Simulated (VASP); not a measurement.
# LiPb (Pm-3m) in VASP: a series of runs, part 2 of 2

VASP 6.6.1.

## Step 4: Single point, r2SCAN (20.94 Å³/atom)

This run uses another cell than the first one, of 20.94 Å³/atom.

POSCAR reads:

```
LiPb
1.0
    3.4726419913      0.0000000000      0.0000000000
    0.0000000000      3.4726419913      0.0000000000
    0.0000000000      0.0000000000      3.4726419913
Li Pb
1 1
Direct
    0.5000000000      0.5000000000      0.5000000000
    0.0000000000      0.0000000000      0.0000000000
```

INCAR.step1 reads:

```
PREC = Accurate
ENCUT = 520
ISMEAR = 0
SIGMA = 0.1
LREAL = False
LASPH = True
NELM = 80
NBANDS = 16
GGA = PE
ALGO = Normal
EDIFF = 1E-4
LWAVE = True
LCHARG = False
```

INCAR.step2 reads:

```
PREC = Accurate
ENCUT = 520
EDIFF = 1E-7
ISMEAR = 0
SIGMA = 0.1
LREAL = False
LASPH = True
NELM = 80
ALGO = Normal
ISIF = 2
LWAVE = False
LCHARG = False
METAGGA = R2SCAN
LMIXTAU = True
NBANDS = 16
ISTART = 1
```

KPOINTS reads:

```
regular mesh
0
Gamma
  12 12 12
```

Potentials or basis: VASP PAW PBE potentials, release 64 (Li_sv, Pb_d).

Launch:

```console
$ cat potpaw_PBE.64/Li_sv/POTCAR potpaw_PBE.64/Pb_d/POTCAR > POTCAR
$ cp INCAR.step1 INCAR
$ mpirun -np 1 vasp_std > vasp.out
$ cp INCAR.step2 INCAR
$ mpirun -np 1 vasp_std > vasp.out
```

OUTCAR:

```text
PREC = Accurate
   ENCUT = 520
   EDIFF = 1E-7
   ISMEAR = 0
   LREAL = False
   LASPH = True
   NELM = 80
   ISIF = 2
   METAGGA = R2SCAN
   ISTART = 1

 ion  position               nearest neighbor table
   1  0.500  0.500  0.500-   2 3.01   2 3.01   2 3.01   2 3.01   2 3.01   2 3.01   2 3.01   2 3.01

   2  0.000  0.000  0.000-   1 3.01   1 3.01   1 3.01   1 3.01   1 3.01   1 3.01   1 3.01   1 3.01

  LATTYP: Found a simple cubic cell.
 ALAT       =     3.4726419913

  Lattice vectors:

 A1 = (   3.4726419913,   0.0000000000,   0.0000000000)
 A2 = (   0.0000000000,   3.4726419913,   0.0000000000)
 A3 = (   0.0000000000,   0.0000000000,   3.4726419913)

Analysis of symmetry for initial positions (statically):
=====================================================================
 Subroutine PRICEL returns:
 Original cell was already a primitive cell.

 Routine SETGRP: Setting up the symmetry group for a
 simple cubic supercell.

 Subroutine GETGRP returns: Found 48 space group operations
 (whereof 48 operations were pure point group operations)
 out of a pool of 48 trial point group operations.

The static configuration has the point symmetry O_h .

Analysis of symmetry for dynamics (positions and initial velocities):
=====================================================================
 Subroutine PRICEL returns:
 Original cell was already a primitive cell.

 Routine SETGRP: Setting up the symmetry group for a
 simple cubic supercell.

 Subroutine GETGRP returns: Found 48 space group operations
 (whereof 48 operations were pure point group operations)
 out of a pool of 48 trial point group operations.

The dynamic configuration has the point symmetry O_h .

 Subroutine INISYM returns: Found 48 space group operations
 (whereof 48 operations are pure point group operations),
 and found     1 'primitive' translations

----------------------------------------------------------------------------------------

[... 113 lines left out ...]
  volume/ion in A,a.u.               =      20.94       141.30
  Fermi-wavevector in a.u.,A,eV,Ry     =   1.212173  2.290674 19.991889  1.469362
  Thomas-Fermi vector in A             =   2.347665
   LORBIT       =      0    0 simple, 1 ext, 2 COOP (PROOUT), +10 PAW based schemes
   METAGGA = R2SCAN    functional components
   LHFCALC =     F    Hartree Fock is set to
   AEXX    =    0.0000 exact exchange contribution
   IVDW    =     0    specifies the selected vdW correction
   LEPSILON=     F    determine dielectric tensor
   LRPA    =     F    only Hartree local field effects (RPA)
 non-spin polarized calculation
 Gauss-broadening in eV      SIGMA  =   0.10
  energy-cutoff  :      520.00
  volume of cell :       41.88
 maximum number of plane-waves:      1146
 NGX is ok and might be reduce to    28
   NGX = 13   NGY = 13   NGZ = 13

 number of electron      17.0000007 magnetization

 Free energy of the ion-electron system (eV)
  ---------------------------------------------------
  ext. energy  EPLUGINS =         0.00000000
  ---------------------------------------------------
  free energy    TOTEN  =       -59.30093401 eV

  energy without entropy =      -59.29749867  energy(sigma->0) =      -59.29921634

 E-fermi :   6.1083     XC(G=0): -10.4559

 val. band max:        6.1039560119   @ k =   0.5000   0.2500   0.0000
 cond. band min:       6.1507614621   @ k =   0.1667   0.0833   0.0000
 fundamental gap:      0.0468054503
 Fermi energy:         6.1083302709

 k-point     1 :       0.0000    0.0000    0.0000
  band No.  band energies     occupation
      1     -42.4541      2.00000
      2     -11.5273      2.00000
      3     -11.5273      2.00000
      4     -11.2074      2.00000
      5     -11.2074      2.00000
      6     -11.2074      2.00000
[... 433 lines left out ...]
      3     -11.3994      2.00000
      4     -11.2925      2.00000
      5     -11.2723      2.00000
      6     -11.1333      2.00000
[... 8 lines left out ...]
     15      19.5512      0.00000
     16      19.8003      0.00000

 [... further k-points ...]

------------------------ aborting loop because EDIFF is reached ----------------------------------------

  FORCE on cell =-STRESS in cart. coord.  units (eV):
  Direction    XX          YY          ZZ          XY          YZ          ZX
  --------------------------------------------------------------------------------------
  -------------------------------------------------------------------------------------
  Total        0.6491314      0.6491314      0.6491314      0.0000000      0.0000000     -0.0000000
  in kB       24.8349432     24.8349432     24.8349432      0.0000000      0.0000000     -0.0000000
  external PRESSURE =      24.8349432 kB  Pullay stress =       0.0000000 kB

 VOLUME and BASIS-vectors are now :
 -----------------------------------------------------------------------------
  energy-cutoff  :      520.00
  volume of cell :       41.88
      direct lattice vectors                 reciprocal lattice vectors
     3.472641991  0.000000000  0.000000000     0.287965187  0.000000000  0.000000000
     0.000000000  3.472641991  0.000000000     0.000000000  0.287965187  0.000000000
     0.000000000  0.000000000  3.472641991     0.000000000  0.000000000  0.287965187

 POSITION                                       TOTAL-FORCE (eV/Angst)
 -----------------------------------------------------------------------------------
      1.73632      1.73632      1.73632         0.000000      0.000000      0.000000
      0.00000      0.00000      0.00000         0.000000      0.000000      0.000000
 -----------------------------------------------------------------------------------
    total drift:                               -0.000000      0.000000      0.000000

  FREE ENERGIE OF THE ION-ELECTRON SYSTEM (eV)
  ---------------------------------------------------
  free  energy   TOTEN  =       -59.3009340129 eV

  energy  without entropy=      -59.2974986687  energy(sigma->0) =      -59.29921634
```

It took 6.9 min on 1 thread of Intel Xeon (Emerald Rapids), shared host; peak memory 0.2 GiB.

What came out:

| Item | Value |
| --- | --- |
| Free energy | -59.3009 eV |
| Band gap on the k mesh | zero (an odd number of electrons rules out a gap without spin polarisation) |

Levels at points of the mesh, in eV from the Fermi level:
```tsv
k point	band 7	band 8	band 9	band 10	band 11	band 12
(0.00, 0.00, 0.00)	-11.45	2.44	2.44	2.44	6.82	6.87
(0.50, 0.00, 0.00)	-9.68	-4.52	4.99	4.99	6.97	8.18
(0.50, 0.50, 0.00)	-7.65	-3.25	-3.25	2.68	7.18	9.47
(0.50, 0.50, 0.50)	-5.74	-0.88	-0.88	-0.88	2.77	2.77
```

Caveat: the cutoff is under 1.25 times the usual one of these potentials, so pressure, stress and relaxed cells hold a basis-set (Pulay) error; the PAW data sets were made with another functional, which shifts forces and pressure a little; spin-orbit coupling is left out, which moves the levels of the heavy elements.

## Step 5: Single point, r2SCAN

This run uses another cell than the first one, of 21.84 Å³/atom.

POSCAR reads:

```
LiPb
1.0
    3.5220000000      0.0000000000      0.0000000000
    0.0000000000      3.5220000000      0.0000000000
    0.0000000000      0.0000000000      3.5220000000
Li Pb
1 1
Direct
    0.5000000000      0.5000000000      0.5000000000
    0.0000000000      0.0000000000      0.0000000000
```

INCAR.step1 reads:

```
SYSTEM = LiPb
ALGO = Normal ; EDIFF = 1E-4
ENCUT = 520 ; GGA = PE
ISMEAR = 0 ; LASPH = .True.
LCHARG = .False. ; LREAL = .False.
LWAVE = .True. ; NBANDS = 16
NELM = 80 ; PREC = Accurate
SIGMA = 0.1
```

INCAR.step2 reads:

```
SYSTEM = LiPb
ALGO = Normal ; EDIFF = 1E-6
ENCUT = 520 ; ISIF = 2
ISMEAR = 0 ; ISTART = 1
LASPH = .True. ; LCHARG = .True.
LELF = .True. ; LMIXTAU = .True.
LREAL = .False. ; LVHAR = .True.
LWAVE = .False. ; METAGGA = R2SCAN
NBANDS = 16 ; NELM = 80
PREC = Accurate ; SIGMA = 0.1
```

KPOINTS reads:

```
k-points
0
Gamma
  6 6 6
  0 0 0
```

Launch:

```console
$ cat potpaw_PBE.64/Li_sv/POTCAR potpaw_PBE.64/Pb_d/POTCAR > POTCAR
$ cp INCAR.step1 INCAR
$ mpirun -np 1 vasp_std > vasp.out
$ cp INCAR.step2 INCAR
$ mpirun -np 1 vasp_std > vasp.out
```

It took 31 s on 1 thread of Intel Xeon 8481C, shared host; peak memory 0.17 GiB.

Results (log left out):

```yaml
Free_energy: -59.3674 eV
Band_gap_on_the_k_mesh: zero (an odd number of electrons rules out a gap without spin polarisation)
```

Levels at points of the mesh, in eV from the Fermi level:
| k point | band 4 | band 5 | band 6 | band 7 | band 8 | band 9 | band 10 | band 11 | band 12 | band 13 |
| --- | --- | --- | --- | --- | --- | --- | --- | --- | --- | --- |
| (0.00, 0.00, 0.00) | -17.40 | -17.40 | -17.40 | -11.32 | 2.27 | 2.27 | 2.27 | 6.30 | 6.64 | 6.64 |
| (0.50, 0.00, 0.00) | -17.49 | -17.43 | -17.39 | -9.65 | -4.45 | 4.69 | 4.69 | 6.57 | 7.91 | 7.91 |
| (0.50, 0.50, 0.00) | -17.47 | -17.47 | -17.25 | -7.77 | -3.20 | -3.20 | 2.52 | 6.72 | 9.22 | 9.61 |
| (0.50, 0.50, 0.50) | -17.59 | -17.25 | -17.25 | -6.00 | -0.95 | -0.95 | -0.95 | 2.66 | 2.66 | 2.66 |

Caveat: the cutoff is under 1.25 times the usual one of these potentials, so pressure, stress and relaxed cells hold a basis-set (Pulay) error; the PAW data sets were made with another functional, which shifts forces and pressure a little; spin-orbit coupling is left out, which moves the levels of the heavy elements.

## Step 6: The runs side by side

```csv
cell,k mesh,gap on the mesh (eV)
"a = 3.509 Å, 2 atoms",12 × 12 × 12,none
"a = 3.580 Å, 2 atoms",12 × 12 × 12,none
"a = 3.473 Å, 2 atoms",12 × 12 × 12,none
"a = 3.522 Å, 2 atoms",6 × 6 × 6,none
```

Alike in all rows: task single point; level r2SCAN; potentials or basis VASP PAW PBE potentials, release 64 (Li_sv, Pb_d); no spin polarisation; cutoff (eV) 520; smearing gaussian 0.1 eV.

Caveats: the cutoff is under 1.25 times the usual one of these potentials, so pressure, stress and relaxed cells hold a basis-set (Pulay) error; the PAW data sets were made with another functional, which shifts forces and pressure a little; spin-orbit coupling is left out, which moves the levels of the heavy elements.

Absolute energies hang on the potentials; compare differences alone.

The gap in the log of VASP goes by the Fermi energy; the results here count the filled bands.